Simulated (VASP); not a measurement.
**LaSi3Ir: structure and properties in VASP**

How well does r2SCAN reproduce what experiment finds for LaSi3Ir? The cell is relaxed first, and properties follow on it. The steps: relaxing cell and atoms (r2SCAN), single point with fields (r2SCAN), band structure (r2SCAN), density of states (r2SCAN), zone-centre phonons (r2SCAN), volume scan with r2SCAN, fit for r2SCAN and total energy, forces and stress (r2SCAN), changed input. The start is a cell from a database of measured crystal structures.

Program: VASP 6.6.1. Level of theory: r2SCAN; plane waves and PAW (La, Si, Ir). Results are calculated unless marked as measured.

**Measured values to reproduce.**

For LaIrSi3, BaNiSn3-type tetragonal (arc-melted polycrystal annealed at 900 C, 300 K), “Physical properties of noncentrosymmetric superconductor LaIrSi3: A muSR study” (2014, arxiv:1407.6680) gives, by powder neutron diffraction, Rietveld: lattice constant a 4.2784 ± 0.0003 Å [room-temperature value, includes thermal expansion]; lattice constant c 9.8308 ± 0.0007 Å [room-temperature value, includes thermal expansion].

### 1. The starting structure

Before any relaxation, the start is as follows. The structure is tetragonal, space group I4mm (No. 107). Conventional cell: a = 4.278 Å, b = 4.278 Å, c = 9.830 Å, α = 90.00°, β = 90.00°, γ = 90.00°. La has 12 Si at 3.15 to 3.34 Å and 5 Ir at 3.39 Å nearest. Nearest to Si lie 2 Ir at 2.38 Å and 6 Si at 2.60 to 3.03 Å and 4 La at 3.17 to 3.34 Å. Nearest to Si lie 1 Ir at 2.40 Å and 4 Si at 2.60 Å and 4 La at 3.15 Å. Nearest to Ir lie 5 Si at 2.38 to 2.40 Å and 5 La at 3.39 Å. Farther neighbours are not listed.

### 2. Relaxing cell and atoms (r2SCAN)

Properties are meant for the cell that this level of theory prefers, so cell and atoms are relaxed first (ISIF = 3) until forces and stress are small; EDIFFG sets the threshold. r2SCAN adds the kinetic-energy density, costs more than a GGA and is run with LASPH.

INCAR

```
SYSTEM = LaSi3Ir
PREC = Accurate
ENCUT = 400
EDIFF = 1E-06
NELM = 100
ISMEAR = 0
SIGMA = 0.05
LREAL = .FALSE.
ALGO = Normal
METAGGA = R2SCAN
LASPH = .TRUE.
NBANDS = 22
LORBIT = 11
LWAVE = .FALSE.
LCHARG = .FALSE.
KPAR = 4
IBRION = 2
NSW = 60
ISIF = 3
EDIFFG = -0.01
```

POSCAR

```
LaSi3Ir
1.0
   -2.1390000000      2.1390000000      4.9150000000
    2.1390000000     -2.1390000000      4.9150000000
    2.1390000000      2.1390000000     -4.9150000000
La Si Ir
1 3 1
Direct
    0.0000000000      0.0000000000      0.0000000000
    0.7615000000      0.2615000000      0.5000000000
    0.2615000000      0.7615000000      0.5000000000
    0.4112000000      0.4112000000      0.0000000000
    0.6553000000      0.6553000000      0.0000000000
```

KPOINTS

```
Automatic mesh
0
Gamma
6 6 6
0 0 0
```

PAW data sets: La, Si and Ir (PBE family, release 64).

Launch:

```
$ mpirun -np 4 vasp_std
```

What it wrote:

```text
[banner, memory and clock lines left out]
running    4 mpi-ranks, on    1 nodes
 distrk:  each k-point on    1 cores,    4 groups
 distr:  one band on    1 cores,    1 groups

 POSCAR found type information on POSCAR LaSiIr
 POSCAR found :  3 types and       5 ions
|                                                                             |
|               ----> ADVICE to this user running VASP <----                  |
|                                                                             |
|     You enforced a specific xc type in the INCAR file but a different       |
|     [... a line on the potential file left out ...]
|     I HOPE YOU KNOW WHAT YOU ARE DOING!                                     |
|                                                                             |

 LDA part: xc-table for (None), standard interpolation
 POSCAR, INCAR and KPOINTS ok, starting setup
 FFT: planning ... GRIDC
 FFT: planning ... GRID_SOFT
 FFT: planning ... GRID
 WAVECAR not read
 entering main loop
       N       E                     dE             d eps       ncg     rms          rms(c)
DAV:   1     0.141407156501E+03    0.14141E+03   -0.10513E+04  1328   0.150E+03
DAV:   2    -0.714792031310E+02   -0.21289E+03   -0.19164E+03  1552   0.293E+02
DAV:   3    -0.117365836848E+03   -0.45887E+02   -0.43583E+02  1912   0.126E+02
DAV:   4    -0.120368461596E+03   -0.30026E+01   -0.28560E+01  2424   0.364E+01
DAV:   5    -0.120516244164E+03   -0.14778E+00   -0.14472E+00  2044   0.753E+00    0.170E+01
DAV:   6    -0.113375856747E+03    0.71404E+01   -0.14268E+01  2248   0.307E+01    0.593E+00
DAV:   7    -0.112902463391E+03    0.47339E+00   -0.43821E+00  2216   0.205E+01    0.508E+00
DAV:   8    -0.112937330169E+03   -0.34867E-01   -0.58201E-01  2304   0.527E+00    0.163E+00
DAV:   9    -0.112916718261E+03    0.20612E-01   -0.23716E-01  2224   0.469E+00    0.744E-01
DAV:  10    -0.112918595387E+03   -0.18771E-02   -0.24290E-02  2144   0.130E+00    0.176E-01
DAV:  11    -0.112918615432E+03   -0.20045E-04   -0.36700E-03  2154   0.457E-01    0.985E-02
DAV:  12    -0.112918753019E+03   -0.13759E-03   -0.66375E-04  2312   0.172E-01    0.325E-02
DAV:  13    -0.112918846875E+03   -0.93856E-04   -0.17942E-04  2388   0.103E-01    0.233E-02
DAV:  14    -0.112918853474E+03   -0.65987E-05   -0.56062E-05  2496   0.677E-02    0.702E-03
DAV:  15    -0.112918854789E+03   -0.13156E-05   -0.52827E-06  1976   0.124E-02    0.298E-03
DAV:  16    -0.112918854489E+03    0.30010E-06   -0.23460E-06  1616   0.142E-02
   1 F= -.11291885E+03 E0= -.11291707E+03  d E =-.112919E+03
 curvature:   0.00 expect dE= 0.000E+00 dE for cont linesearch  0.000E+00
 trial: gam= 0.00000 g(F)=  0.111E-01 g(S)=  0.134E-01 ort = 0.000E+00 (trialstep = 0.100E+01)
 search vector abs. value=  0.245E-01
 bond charge predicted
       N       E                     dE             d eps       ncg     rms          rms(c)
DAV:   1    -0.112947634419E+03   -0.28780E-01   -0.31949E+00  1670   0.148E+01    0.176E+00
DAV:   2    -0.112929156481E+03    0.18478E-01   -0.47111E-01  2146   0.849E+00    0.616E-01
DAV:   3    -0.112921877812E+03    0.72787E-02   -0.62012E-02  2312   0.278E+00    0.347E-01
DAV:   4    -0.112919528539E+03    0.23493E-02   -0.85036E-03  1818   0.699E-01    0.929E-02
DAV:   5    -0.112919462470E+03    0.66068E-04   -0.11731E-03  2314   0.296E-01    0.484E-02
DAV:   6    -0.112919444380E+03    0.18090E-04   -0.20630E-04  2208   0.130E-01    0.280E-02
DAV:   7    -0.112919444022E+03    0.35823E-06   -0.23389E-05  2162   0.429E-02    0.174E-02
DAV:   8    -0.112919443334E+03    0.68772E-06   -0.45136E-06  1808   0.188E-02
   2 F= -.11291944E+03 E0= -.11291798E+03  d E =-.588845E-03
[... from here on, the cycles between the ionic steps are left out ...]
   3 F= -.11292505E+03 E0= -.11292343E+03  d E =-.619486E-02
   4 F= -.11292634E+03 E0= -.11292481E+03  d E =-.129298E-02
   5 F= -.11292634E+03 E0= -.11292481E+03  d E =-.129313E-02
   6 F= -.11292671E+03 E0= -.11292510E+03  d E =-.362996E-03
   7 F= -.11292676E+03 E0= -.11292513E+03  d E =-.421885E-03
   8 F= -.11292677E+03 E0= -.11292512E+03  d E =-.428989E-03
   9 F= -.11292684E+03 E0= -.11292518E+03  d E =-.690297E-04
 trial-energy change:   -0.000069  1 .order   -0.000062   -0.000081   -0.000043
 step:   1.4413(harm=  2.1433)  dis= 0.00133  next Energy=  -112.926850 (dE=-0.786E-04)
 bond charge predicted
       N       E                     dE             d eps       ncg     rms          rms(c)
DAV:   1    -0.112926845383E+03   -0.39648E-05   -0.16743E-03  1814   0.321E-01    0.167E-02
DAV:   2    -0.112926857233E+03   -0.11850E-04   -0.12534E-04  1996   0.104E-01    0.820E-03
DAV:   3    -0.112926857008E+03    0.22454E-06   -0.85967E-06  2178   0.294E-02
  10 F= -.11292686E+03 E0= -.11292519E+03  d E =-.855369E-04
 curvature:  -0.74 expect dE=-0.110E-04 dE for cont linesearch -0.591E-05
 trial: gam=-0.17014 g(F)=  0.943E-05 g(S)=  0.534E-05 ort = 0.268E-04 (trialstep = 0.110E+01)
 search vector abs. value=  0.828E-05
 reached required accuracy - stopping structural energy minimisation
```

It took 6.3 min on 4 MPI ranks of Intel Xeon 6975P-C (Granite Rapids), shared host; peak memory 1.1 GiB; 20 min of CPU time.

Lines that name or quote the potential files are left out of all logs, and their timing lines are given in words.

From OUTCAR (step 2):

```text
ion  position               nearest neighbor table
   1  0.000  0.000  0.000-   4 3.15   4 3.15   4 3.15   4 3.15   2 3.17   3 3.17   3 3.17   2 3.17
                             2 3.34   2 3.34   3 3.34   3 3.34   5 3.39   5 3.39   5 3.39   5 3.39
   2  0.761  0.261  0.500-   5 2.38   5 2.38   4 2.60   4 2.60   3 3.03   3 3.03   3 3.03   3 3.03
                             1 3.17   1 3.17   1 3.34   1 3.34
   3  0.261  0.761  0.500-   5 2.38   5 2.38   4 2.60   4 2.60   2 3.03   2 3.03   2 3.03   2 3.03
                             1 3.17   1 3.17   1 3.34   1 3.34
   4  0.411  0.411  0.000-   5 2.40   3 2.60   2 2.60   3 2.60   2 2.60   1 3.15   1 3.15   1 3.15
                             1 3.15
   5  0.655  0.655  0.000-   3 2.38   2 2.38   2 2.38   3 2.38   4 2.40   1 3.39   1 3.39   1 3.39
                             1 3.39   1 3.39

  LATTYP: Found a body centered tetragonal cell.
 ALAT       =     4.2780000000
 C/A-ratio  =     2.2978027115

 Subroutine GETGRP returns: Found  8 space group operations
 (whereof  8 operations were pure point group operations)

The static configuration has the point symmetry C_4v.

 Found     30 irreducible k-points:

   k-points           NKPTS =     30   k-points in BZ     NKDIM =     30   number of bands    NBANDS=     22

   dimension x,y,z NGX =    40 NGY =   40 NGZ =   40
   dimension x,y,z NGXF=    80 NGYF=   80 NGZF=   80

   ENCUT  =  400.0 eV  29.40 Ry    5.42 a.u.   9.41  9.41  9.41*2*pi/ulx,y,z

   NELECT =      32.0000    total number of electrons

 k-points in reciprocal lattice and weights: Automatic mesh
   0.00000000  0.00000000  0.00000000       0.005
   0.16666667  0.00000000 -0.00000000       0.037
   0.33333333  0.00000000  0.00000000       0.037
   0.50000000 -0.00000000  0.00000000       0.019
   0.16666667  0.16666667 -0.00000000       0.037
   0.33333333  0.16666667  0.00000000       0.074
   0.50000000  0.16666667  0.00000000       0.074
  -0.33333333  0.16666667 -0.00000000       0.074
  -0.16666667  0.16666667  0.00000000       0.019
[...]
-0.33333333 -0.33333333  0.33333333       0.009
   0.50000000  0.50000000  0.50000000       0.005

 average (electrostatic) potential at core
       1-100.0601       2 -83.1823       3 -83.1823       4 -82.8476       5 -53.8837

 E-fermi :   9.5538

 k-point     1 :       0.0000    0.0000    0.0000
  band No.  band energies     occupation
    ...
     13       6.6145      2.00000
     14       7.7625      2.00000
     15       7.7625      2.00000
     16       9.5227      1.62057
     17       9.5227      1.62055
     18      10.8275      0.00000
     19      11.6427      0.00000
     20      11.9602      0.00000
     21      12.1182      0.00000
     22      12.1182      0.00000

 k-point     2 :       0.1667    0.0000   -0.0000
  band No.  band energies     occupation
    ...
     13       6.6802      2.00000
     14       7.8063      2.00000
     15       7.9204      2.00000
     16       8.7728      2.00000
     17       9.0510      2.00000
     18      10.9146      0.00000
     19      11.7881      0.00000
     20      12.0402      0.00000
     21      12.1172      0.00000
     22      12.1765      0.00000

 k-point     3 :       0.3333    0.0000    0.0000
  band No.  band energies     occupation
    ...
     13       6.8420      2.00000
     14       7.4235      2.00000
     15       7.9160      2.00000
     16       8.5766      2.00000
     17       9.1729      2.00000
     18      11.1610      0.00000
     19      11.8619      0.00000
     20      12.1096      0.00000
     21      12.1968      0.00000
     22      12.2670      0.00000

  Total        0.0031172      0.0031172     -0.0231105      0.0000000     -0.0000000      0.0000000
  in kB        0.0550845      0.0550845     -0.4083867      0.0000000     -0.0000000      0.0000000
  external PRESSURE =      -0.0994059 kB  Pullay stress =       0.0000000 kB

  energy-cutoff  :      400.00
  volume of cell :       90.67
      direct lattice vectors                 reciprocal lattice vectors
    -2.142214491  2.142214491  4.939267570     0.000000000  0.233403332  0.101229584
     2.142214491 -2.142214491  4.939267570     0.233403332  0.000000000  0.101229584
     2.142214491  2.142214491 -4.939267570     0.233403332  0.233403332  0.000000000

 POSITION                                       TOTAL-FORCE (eV/Angst)
 -----------------------------------------------------------------------------------
      0.00000      0.00000      9.86615        -0.000000     -0.000000     -0.005981
      0.00000      2.14221      2.58862         0.000000      0.000000     -0.004548
      2.14221      0.00000      2.58862         0.000000      0.000000     -0.004548
      2.14221      2.14221     -0.86137         0.000000      0.000000      0.005991
      0.00000      0.00000      6.45918        -0.000000     -0.000000      0.009085
 -----------------------------------------------------------------------------------
    total drift:                               -0.000010     -0.000010      0.004236

  FREE ENERGIE OF THE ION-ELECTRON SYSTEM (eV)
  ---------------------------------------------------
  free  energy   TOTEN  =      -112.9268570080 eV

  energy  without entropy=     -112.9235231346  energy(sigma->0) =     -112.92519007

 reached required accuracy - stopping structural energy minimisation

 total charge
# of ion       s       p       d       f       tot
--------------------------------------------------
    1        1.986   5.682   0.722   0.163   8.553
    2        0.764   0.849   0.000   0.000   1.613
    3        0.764   0.849   0.000   0.000   1.613
    4        0.764   0.892   0.000   0.000   1.656
    5        0.725   0.795   7.223   0.000   8.743
--------------------------------------------------
tot          5.002   9.066   7.945   0.163  22.177

[... 3 further parts left out ...]
```

The k-mesh is coarse for a metal. The PAW data sets were made with PBE, which is usual practice but a small mismatch for other functionals. The run keeps the 8 symmetry operations of its start, so it cannot find a distortion of lower symmetry.

The steps of the relaxation:

```csv
step,energy less that of the first step (eV),largest force (eV/Å),pressure (GPa),volume (Å³)
1,0.0000,0.3841,1.21,89.95
2,-0.0006,0.1498,-1.73,91.73
3,-0.0062,0.1330,-0.34,90.85
4,-0.0075,0.0452,0.05,90.59
5,-0.0075,0.0454,0.06,90.58
6,-0.0079,0.0296,0.03,90.60
7,-0.0079,0.0255,0.01,90.61
8,-0.0079,0.0224,0.02,90.61
9,-0.0080,0.0123,-0.01,90.65
10,-0.0080,0.0091,-0.01,90.67
```

```csv
"conventional cell, symmetrised",before,after,change
a (Å),4.278,4.284,+0.2 %
b (Å),4.278,4.284,+0.2 %
c (Å),9.830,9.879,+0.5 %
volume (Å³/atom),17.99,18.13,+0.8 %
```

The atoms that moved most (Å, as changes of fractional coordinates times the final cell):

```csv
atom,dx,dy,dz,length
Si4,0.000,0.000,0.016,0.016
Ir5,0.000,0.000,-0.014,0.014
La1,0.000,0.000,-0.012,0.012
Si2,0.000,0.000,0.005,0.005
Si3,0.000,0.000,0.005,0.005
```

The relaxed structure:

```cif
data_structure
_symmetry_space_group_name_H-M 'P 1'
_symmetry_Int_Tables_number 1
_cell_length_a 5.7944
_cell_length_b 5.7944
_cell_length_c 5.7944
_cell_angle_alpha 136.605
_cell_angle_beta 136.605
_cell_angle_gamma 63.047
_cell_volume 90.67
loop_
_atom_site_label
_atom_site_type_symbol
_atom_site_fract_x
_atom_site_fract_y
_atom_site_fract_z
_atom_site_occupancy
La1 La 0.99875 0.99875 0.00000 1
Si2 Si 0.76204 0.26204 0.50000 1
Si3 Si 0.26204 0.76204 0.50000 1
Si4 Si 0.41280 0.41280 0.00000 1
Ir5 Ir 0.65386 0.65386 0.00000 1
```

Numbers from this step:

```yaml
electrons: 32
bands: 22
irreducible_k_points: 30
symmetry_operations: 8
free_energy_toten: -112.9269 eV
energy_at_zero_smearing: -112.9252 eV
fermi_energy: 9.554 eV
pressure: -0.009941 GPa
metallic: yes
scf_cycles_over_all_ionic_steps: 63
```

It ends with a largest force of 0.009 eV/Å and a pressure of -0.01 GPa. The volume lies +0.8 % from that of the database's start.

(Part 1 of 6 ends here.)

[Lines on the potential files, build, host, timing and source positions are cut from VASP's logs without a mark.]

[Logs are printed without paths, hosts, clocks, repeated set-up lines and the standing remarks that a program may print on its own settings, such as how far it seeks lower states.]

[Hosts, paths, dates, database ids (printed as entryN), source tags and the programs' standing remarks are cut or masked in the printed files.]

[A measured line is paired with the nearest computed mode of its activity, which favours agreement.]

[In band tables of VASP the shares of atoms and orbitals are scaled to a sum of 1 inside the atoms' spheres.]
